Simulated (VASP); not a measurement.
## VASP on TaSi2: levels and jobs varied

How do the results for TaSi2 move with the method? The steps: reference run and relaxing cell and atoms (RPBE + D3, through ASE). The start is a cell from a database of measured crystal structures.

Method: PBE; plane waves and PAW (Ta_pv, Si), in the first sound run; inputs show where later runs differ, in VASP 6.6.1.

The database entry behind the starting cell has ideal inner coordinates that were not refined, so it need not match the best structure at ambient conditions.

**1. Set-up**

Symmetry: P6_222, No. 180, hexagonal system. Conventional cell: a = 4.780 Å, b = 4.780 Å, c = 6.564 Å, α = 90.00°, β = 90.00°, γ = 120.00°. Ta has 10 Si at 2.59 to 2.76 Å nearest. Nearest to Si lie 5 Si at 2.59 to 2.76 Å and 5 Ta at 2.59 to 2.76 Å. Farther neighbours are not listed.

Structure file:

```xyz
9
Lattice="4.7800 0.0000 0.0000 -2.3900 4.1396 0.0000 0.0000 0.0000 6.5640" Properties=species:S:1:pos:R:3 pbc="T T T"
Ta   -1.1950    2.0698    1.0940
Ta    1.1950    2.0698    5.4700
Ta    2.3900    0.0000    3.2820
Si    1.1949    0.6899    1.0940
Si   -1.1951    3.4497    5.4700
Si    2.3900    2.7599    3.2820
Si    1.1951    3.4497    1.0940
Si    3.5851    0.6899    5.4700
Si    0.0000    1.3797    3.2820
```

**2. Reference run**

A single point gives energy, forces and stress at these settings. PBE, the usual starting point, adds the gradient of the density.

The input, INCAR:

```
SYSTEM = TaSi2
PREC = Accurate
ENCUT = 400
EDIFF = 1E-06
NELM = 100
ISMEAR = -1
SIGMA = 0.05
LREAL = .FALSE.
ALGO = Normal
GGA = PE
NBANDS = 37
LORBIT = 11
LWAVE = .FALSE.
LCHARG = .FALSE.
KPAR = 4
ISIF = 2
```

The input, POSCAR:

```
TaSi2
1.0
    4.7800000000      0.0000000000      0.0000000000
   -2.3900000000      4.1396014301      0.0000000000
    0.0000000000      0.0000000000      6.5640000000
Ta Si
3 6
Direct
    0.0000000000      0.5000000000      0.1666666667
    0.5000000000      0.5000000000      0.8333333333
    0.5000000000      0.0000000000      0.5000000000
    0.3333000000      0.1666500000      0.1666666667
    0.1666500000      0.8333500000      0.8333333333
    0.8333500000      0.6667000000      0.5000000000
    0.6667000000      0.8333500000      0.1666666667
    0.8333500000      0.1666500000      0.8333333333
    0.1666500000      0.3333000000      0.5000000000
```

The input, KPOINTS:

```
Automatic mesh
0
Gamma
7 7 4
0 0 0
```

Potentials, in the order of the species: Ta_pv and Si (PBE family, release 64).

Run with:

```console
$ mpirun -np 4 vasp_std
```

The log of the run:

```text
[banner, memory and clock lines left out]
running    4 mpi-ranks, on    1 nodes
 distrk:  each k-point on    1 cores,    4 groups
 distr:  one band on    1 cores,    1 groups

 POSCAR found type information on POSCAR TaSi
 POSCAR found :  2 types and       9 ions
 LDA part: xc-table for (Slater+PW92), standard interpolation
 POSCAR, INCAR and KPOINTS ok, starting setup
 FFT: planning ... GRIDC
 FFT: planning ... GRID_SOFT
 FFT: planning ... GRID
 WAVECAR not read
 entering main loop
       N       E                     dE             d eps       ncg     rms          rms(c)
DAV:   1     0.342865781301E+03    0.34287E+03   -0.24410E+04  1800   0.119E+03
DAV:   2    -0.572452738146E+02   -0.40011E+03   -0.38985E+03  2056   0.329E+02
DAV:   3    -0.740574165506E+02   -0.16812E+02   -0.16541E+02  2296   0.615E+01
DAV:   4    -0.743478059532E+02   -0.29039E+00   -0.28867E+00  2248   0.808E+00
DAV:   5    -0.743523886023E+02   -0.45826E-02   -0.45786E-02  2160   0.104E+00    0.322E+01
DAV:   6    -0.723504078419E+02    0.20020E+01   -0.79610E+00  2228   0.131E+01    0.148E+01
DAV:   7    -0.721271533245E+02    0.22325E+00   -0.51397E-01  2208   0.367E+00    0.447E+00
DAV:   8    -0.721040275525E+02    0.23126E-01   -0.47716E-02  2302   0.106E+00    0.480E-01
DAV:   9    -0.721033832609E+02    0.64429E-03   -0.31475E-03  2288   0.298E-01    0.253E-01
DAV:  10    -0.721033527103E+02    0.30551E-04   -0.47817E-04  2209   0.127E-01    0.636E-02
DAV:  11    -0.721033424013E+02    0.10309E-04   -0.36734E-05  2296   0.298E-02    0.136E-02
DAV:  12    -0.721033401961E+02    0.22052E-05   -0.38774E-06  1896   0.102E-02    0.348E-03
DAV:  13    -0.721033391314E+02    0.10647E-05   -0.29518E-07  1272   0.293E-03    0.110E-03
DAV:  14    -0.721033389612E+02    0.17020E-06   -0.59980E-08  1233   0.113E-03
   1 F= -.72103339E+02 E0= -.72086482E+02  d E =-.337144E-01
```

Elapsed: 9.4 s, on 4 MPI ranks of Intel Xeon 6975P-C (Granite Rapids), shared host; peak memory 0.94 GiB; 35 s of CPU time.

Lines that name or quote the potential files are left out of all logs, and their timing lines are given in words.

Parts of OUTCAR (step 2):

```text
ion  position               nearest neighbor table
   1  0.000  0.500  0.167-   6 2.59   9 2.59   8 2.59   5 2.59   4 2.76   7 2.76   4 2.76   7 2.76
                             7 2.76   4 2.76   3 3.24   3 3.24   2 3.24   2 3.24
   2  0.500  0.500  0.833-   6 2.59   9 2.59   7 2.59   4 2.59   5 2.76   8 2.76   5 2.76   8 2.76
                             8 2.76   5 2.76   3 3.24   3 3.24   1 3.24   1 3.24
   3  0.500  0.000  0.500-   4 2.59   7 2.59   5 2.59   8 2.59   9 2.76   6 2.76   9 2.76   6 2.76
                             9 2.76   6 2.76   2 3.24   1 3.24   2 3.24   1 3.24
   4  0.333  0.167  0.167-   9 2.59   5 2.59   3 2.59   2 2.59   7 2.76   1 2.76   1 2.76   1 2.76
                             7 2.76   7 2.76
   5  0.167  0.833  0.833-   6 2.59   4 2.59   3 2.59   1 2.59   8 2.76   2 2.76   2 2.76   2 2.76
                             8 2.76   8 2.76
   6  0.833  0.667  0.500-   5 2.59   7 2.59   1 2.59   2 2.59   9 2.76   3 2.76   3 2.76   3 2.76
                             9 2.76   9 2.76
   7  0.667  0.833  0.167-   6 2.59   8 2.59   3 2.59   2 2.59   4 2.76   1 2.76   1 2.76   1 2.76
                             4 2.76   4 2.76
   8  0.833  0.167  0.833-   9 2.59   7 2.59   3 2.59   1 2.59   5 2.76   2 2.76   2 2.76   2 2.76
                             5 2.76   5 2.76
   9  0.167  0.333  0.500-   8 2.59   4 2.59   1 2.59   2 2.59   6 2.76   3 2.76   3 2.76   3 2.76
                             6 2.76   6 2.76

  LATTYP: Found a hexagonal cell.
 ALAT       =     4.7800000000
 C/A-ratio  =     1.3732217573

 Subroutine GETGRP returns: Found 12 space group operations
 (whereof  4 operations were pure point group operations)

The static configuration has the point symmetry D_2 .
 The point group associated with its full space group is D_6 .

 Found     24 irreducible k-points:

   k-points           NKPTS =     24   k-points in BZ     NKDIM =     24   number of bands    NBANDS=     37

   dimension x,y,z NGX =    32 NGY =   32 NGZ =   48
   dimension x,y,z NGXF=    64 NGYF=   64 NGZF=   96

   ENCUT  =  400.0 eV  29.40 Ry    5.42 a.u.   7.79  7.79 10.70*2*pi/ulx,y,z

   NELECT =      57.0000    total number of electrons

 k-points in reciprocal lattice and weights: Automatic mesh
   0.00000000  0.00000000  0.00000000       0.005
   0.14285714 -0.00000000  0.00000000       0.031
   0.28571429  0.00000000  0.00000000       0.031
   0.42857143 -0.00000000  0.00000000       0.031
   0.14285714  0.14285714  0.00000000       0.031
   0.28571429  0.14285714  0.00000000       0.061
   0.42857143  0.14285714  0.00000000       0.031
   0.28571429  0.28571429  0.00000000       0.031
   0.00000000  0.00000000  0.25000000       0.010
[...]
0.42857143  0.14285714  0.50000000       0.031
   0.28571429  0.28571429  0.50000000       0.031

 average (electrostatic) potential at core
       1 -33.1563       2 -33.1563       3 -33.1563       4 -80.2222       5 -80.2222
       6 -80.2222       7 -80.2222       8 -80.2222       9 -80.2222

 E-fermi :   9.4016

 k-point     1 :       0.0000    0.0000    0.0000
  band No.  band energies     occupation
    ...
     25       6.8851      2.00000
     26       7.1252      2.00000
     27       7.1252      2.00000
     28       7.1495      2.00000
     29       7.6017      2.00000
     30       9.9554      0.00003
     31      12.5276      0.00000
     32      12.5276      0.00000
     33      12.8346      0.00000
     34      12.9107      0.00000
    ...

 k-point     2 :       0.1429   -0.0000    0.0000
  band No.  band energies     occupation
    ...
     25       7.0686      2.00000
     26       7.1959      2.00000
     27       7.3186      2.00000
     28       7.5430      2.00000
     29       7.6089      2.00000
     30       9.9848      0.00002
     31      11.7956      0.00000
     32      12.1371      0.00000
     33      12.4627      0.00000
     34      12.7524      0.00000
    ...

 k-point     3 :       0.2857    0.0000    0.0000
  band No.  band energies     occupation
    ...
     25       7.3508      2.00000
     26       7.6076      2.00000
     27       7.7238      2.00000
     28       8.2238      2.00000
     29       8.2875      2.00000
     30       9.5118      0.19854
     31      11.1805      0.00000
     32      11.5583      0.00000
     33      11.8496      0.00000
     34      12.2223      0.00000
    ...

  Total        2.1136747      2.1136747      4.4694388      0.0000000     -0.0000000      0.0000000
  in kB       26.0731638     26.0731638     55.1326138      0.0000000     -0.0000000      0.0000000
  external PRESSURE =      35.7596471 kB  Pullay stress =       0.0000000 kB

  energy-cutoff  :      400.00
  volume of cell :      129.88
      direct lattice vectors                 reciprocal lattice vectors
     4.780000000  0.000000000  0.000000000     0.209205021  0.120784575  0.000000000
    -2.390000000  4.139601430  0.000000000     0.000000000  0.241569150  0.000000000
     0.000000000  0.000000000  6.564000000     0.000000000  0.000000000  0.152346130

 POSITION                                       TOTAL-FORCE (eV/Angst)
 -----------------------------------------------------------------------------------
     -1.19500      2.06980      1.09400        -0.000000      0.000000      0.000000
      1.19500      2.06980      5.47000        -0.000000      0.000000      0.000000
      2.39000      0.00000      3.28200        -0.000000     -0.000000     -0.000000
      1.19488      0.68986      1.09400        -0.683340     -0.394526     -0.000000
     -1.19512      3.44974      5.47000        -0.683340      0.394526     -0.000000
      2.39000      2.75987      3.28200         0.000000      0.789053     -0.000000
      1.19512      3.44974      1.09400         0.683340      0.394526     -0.000000
      3.58512      0.68986      5.47000         0.683340     -0.394526     -0.000000
     -0.00000      1.37973      3.28200        -0.000000     -0.789053     -0.000000
 -----------------------------------------------------------------------------------
    total drift:                               -0.000000      0.000000      0.000000

  FREE ENERGIE OF THE ION-ELECTRON SYSTEM (eV)
  ---------------------------------------------------
  free  energy   TOTEN  =       -72.1033389612 eV

  energy  without entropy=      -72.0696245473  energy(sigma->0) =      -72.08648175

 total charge
# of ion       s       p       d       tot
------------------------------------------
    1        0.290   6.197   2.539   9.025
    2        0.290   6.197   2.539   9.025
    3        0.290   6.197   2.539   9.025
    4        0.755   0.881   0.000   1.637
    5        0.755   0.881   0.000   1.637
    6        0.755   0.881   0.000   1.637
    7        0.755   0.881   0.000   1.637
    8        0.755   0.881   0.000   1.637
    9        0.755   0.881   0.000   1.637
--------------------------------------------------
tot          5.400  23.878   7.617  36.896

[... 3 further parts left out ...]
```

This run has no spin polarisation. Its electron count is odd, so without a moment it is a metal by construction. At this level the cell is under a pressure of 3.6 GPa, so at these settings it is away from equilibrium.

Numbers from this step:

```
SCF cycles              : 14
electrons               : 57
bands                   : 37
irreducible k-points    : 24
symmetry operations     : 12
free energy (TOTEN)     : -72.1033 eV
energy at zero smearing : -72.0865 eV
Fermi energy            : 9.402 eV
pressure                : 3.576 GPa
metallic                : yes
```

Force by atom:

| atom | x (eV/Å) | y (eV/Å) | z (eV/Å) | size |
| --- | --- | --- | --- | --- |
| Ta1 | 0.000 | 0.000 | 0.000 | 0.000 |
| Ta2 | 0.000 | 0.000 | 0.000 | 0.000 |
| Ta3 | 0.000 | 0.000 | 0.000 | 0.000 |
| Si4 | -0.683 | -0.395 | 0.000 | 0.789 |
| Si5 | -0.683 | 0.395 | 0.000 | 0.789 |
| Si6 | 0.000 | 0.789 | 0.000 | 0.789 |
| Si7 | 0.683 | 0.395 | 0.000 | 0.789 |
| Si8 | 0.683 | -0.395 | 0.000 | 0.789 |
| Si9 | 0.000 | -0.789 | 0.000 | 0.789 |

The pressure is 3.58 GPa and the largest force 0.789 eV/Å, so the cell is not at a minimum at these settings.

[end of part 1 of 2]

[Lines on the potential files, build, host, timing and source positions are cut from VASP's logs without a mark.]

[Logs are printed without paths, hosts, clocks, repeated set-up lines and the standing remarks that a program may print on its own settings, such as how far it seeks lower states.]

[Hosts, paths, dates, database ids (printed as entryN), source tags and the programs' standing remarks are cut or masked in the printed files.]

[A measured line is paired with the nearest computed mode of its activity, which favours agreement.]

[In band tables of VASP the shares of atoms and orbitals are scaled to a sum of 1 inside the atoms' spheres.]
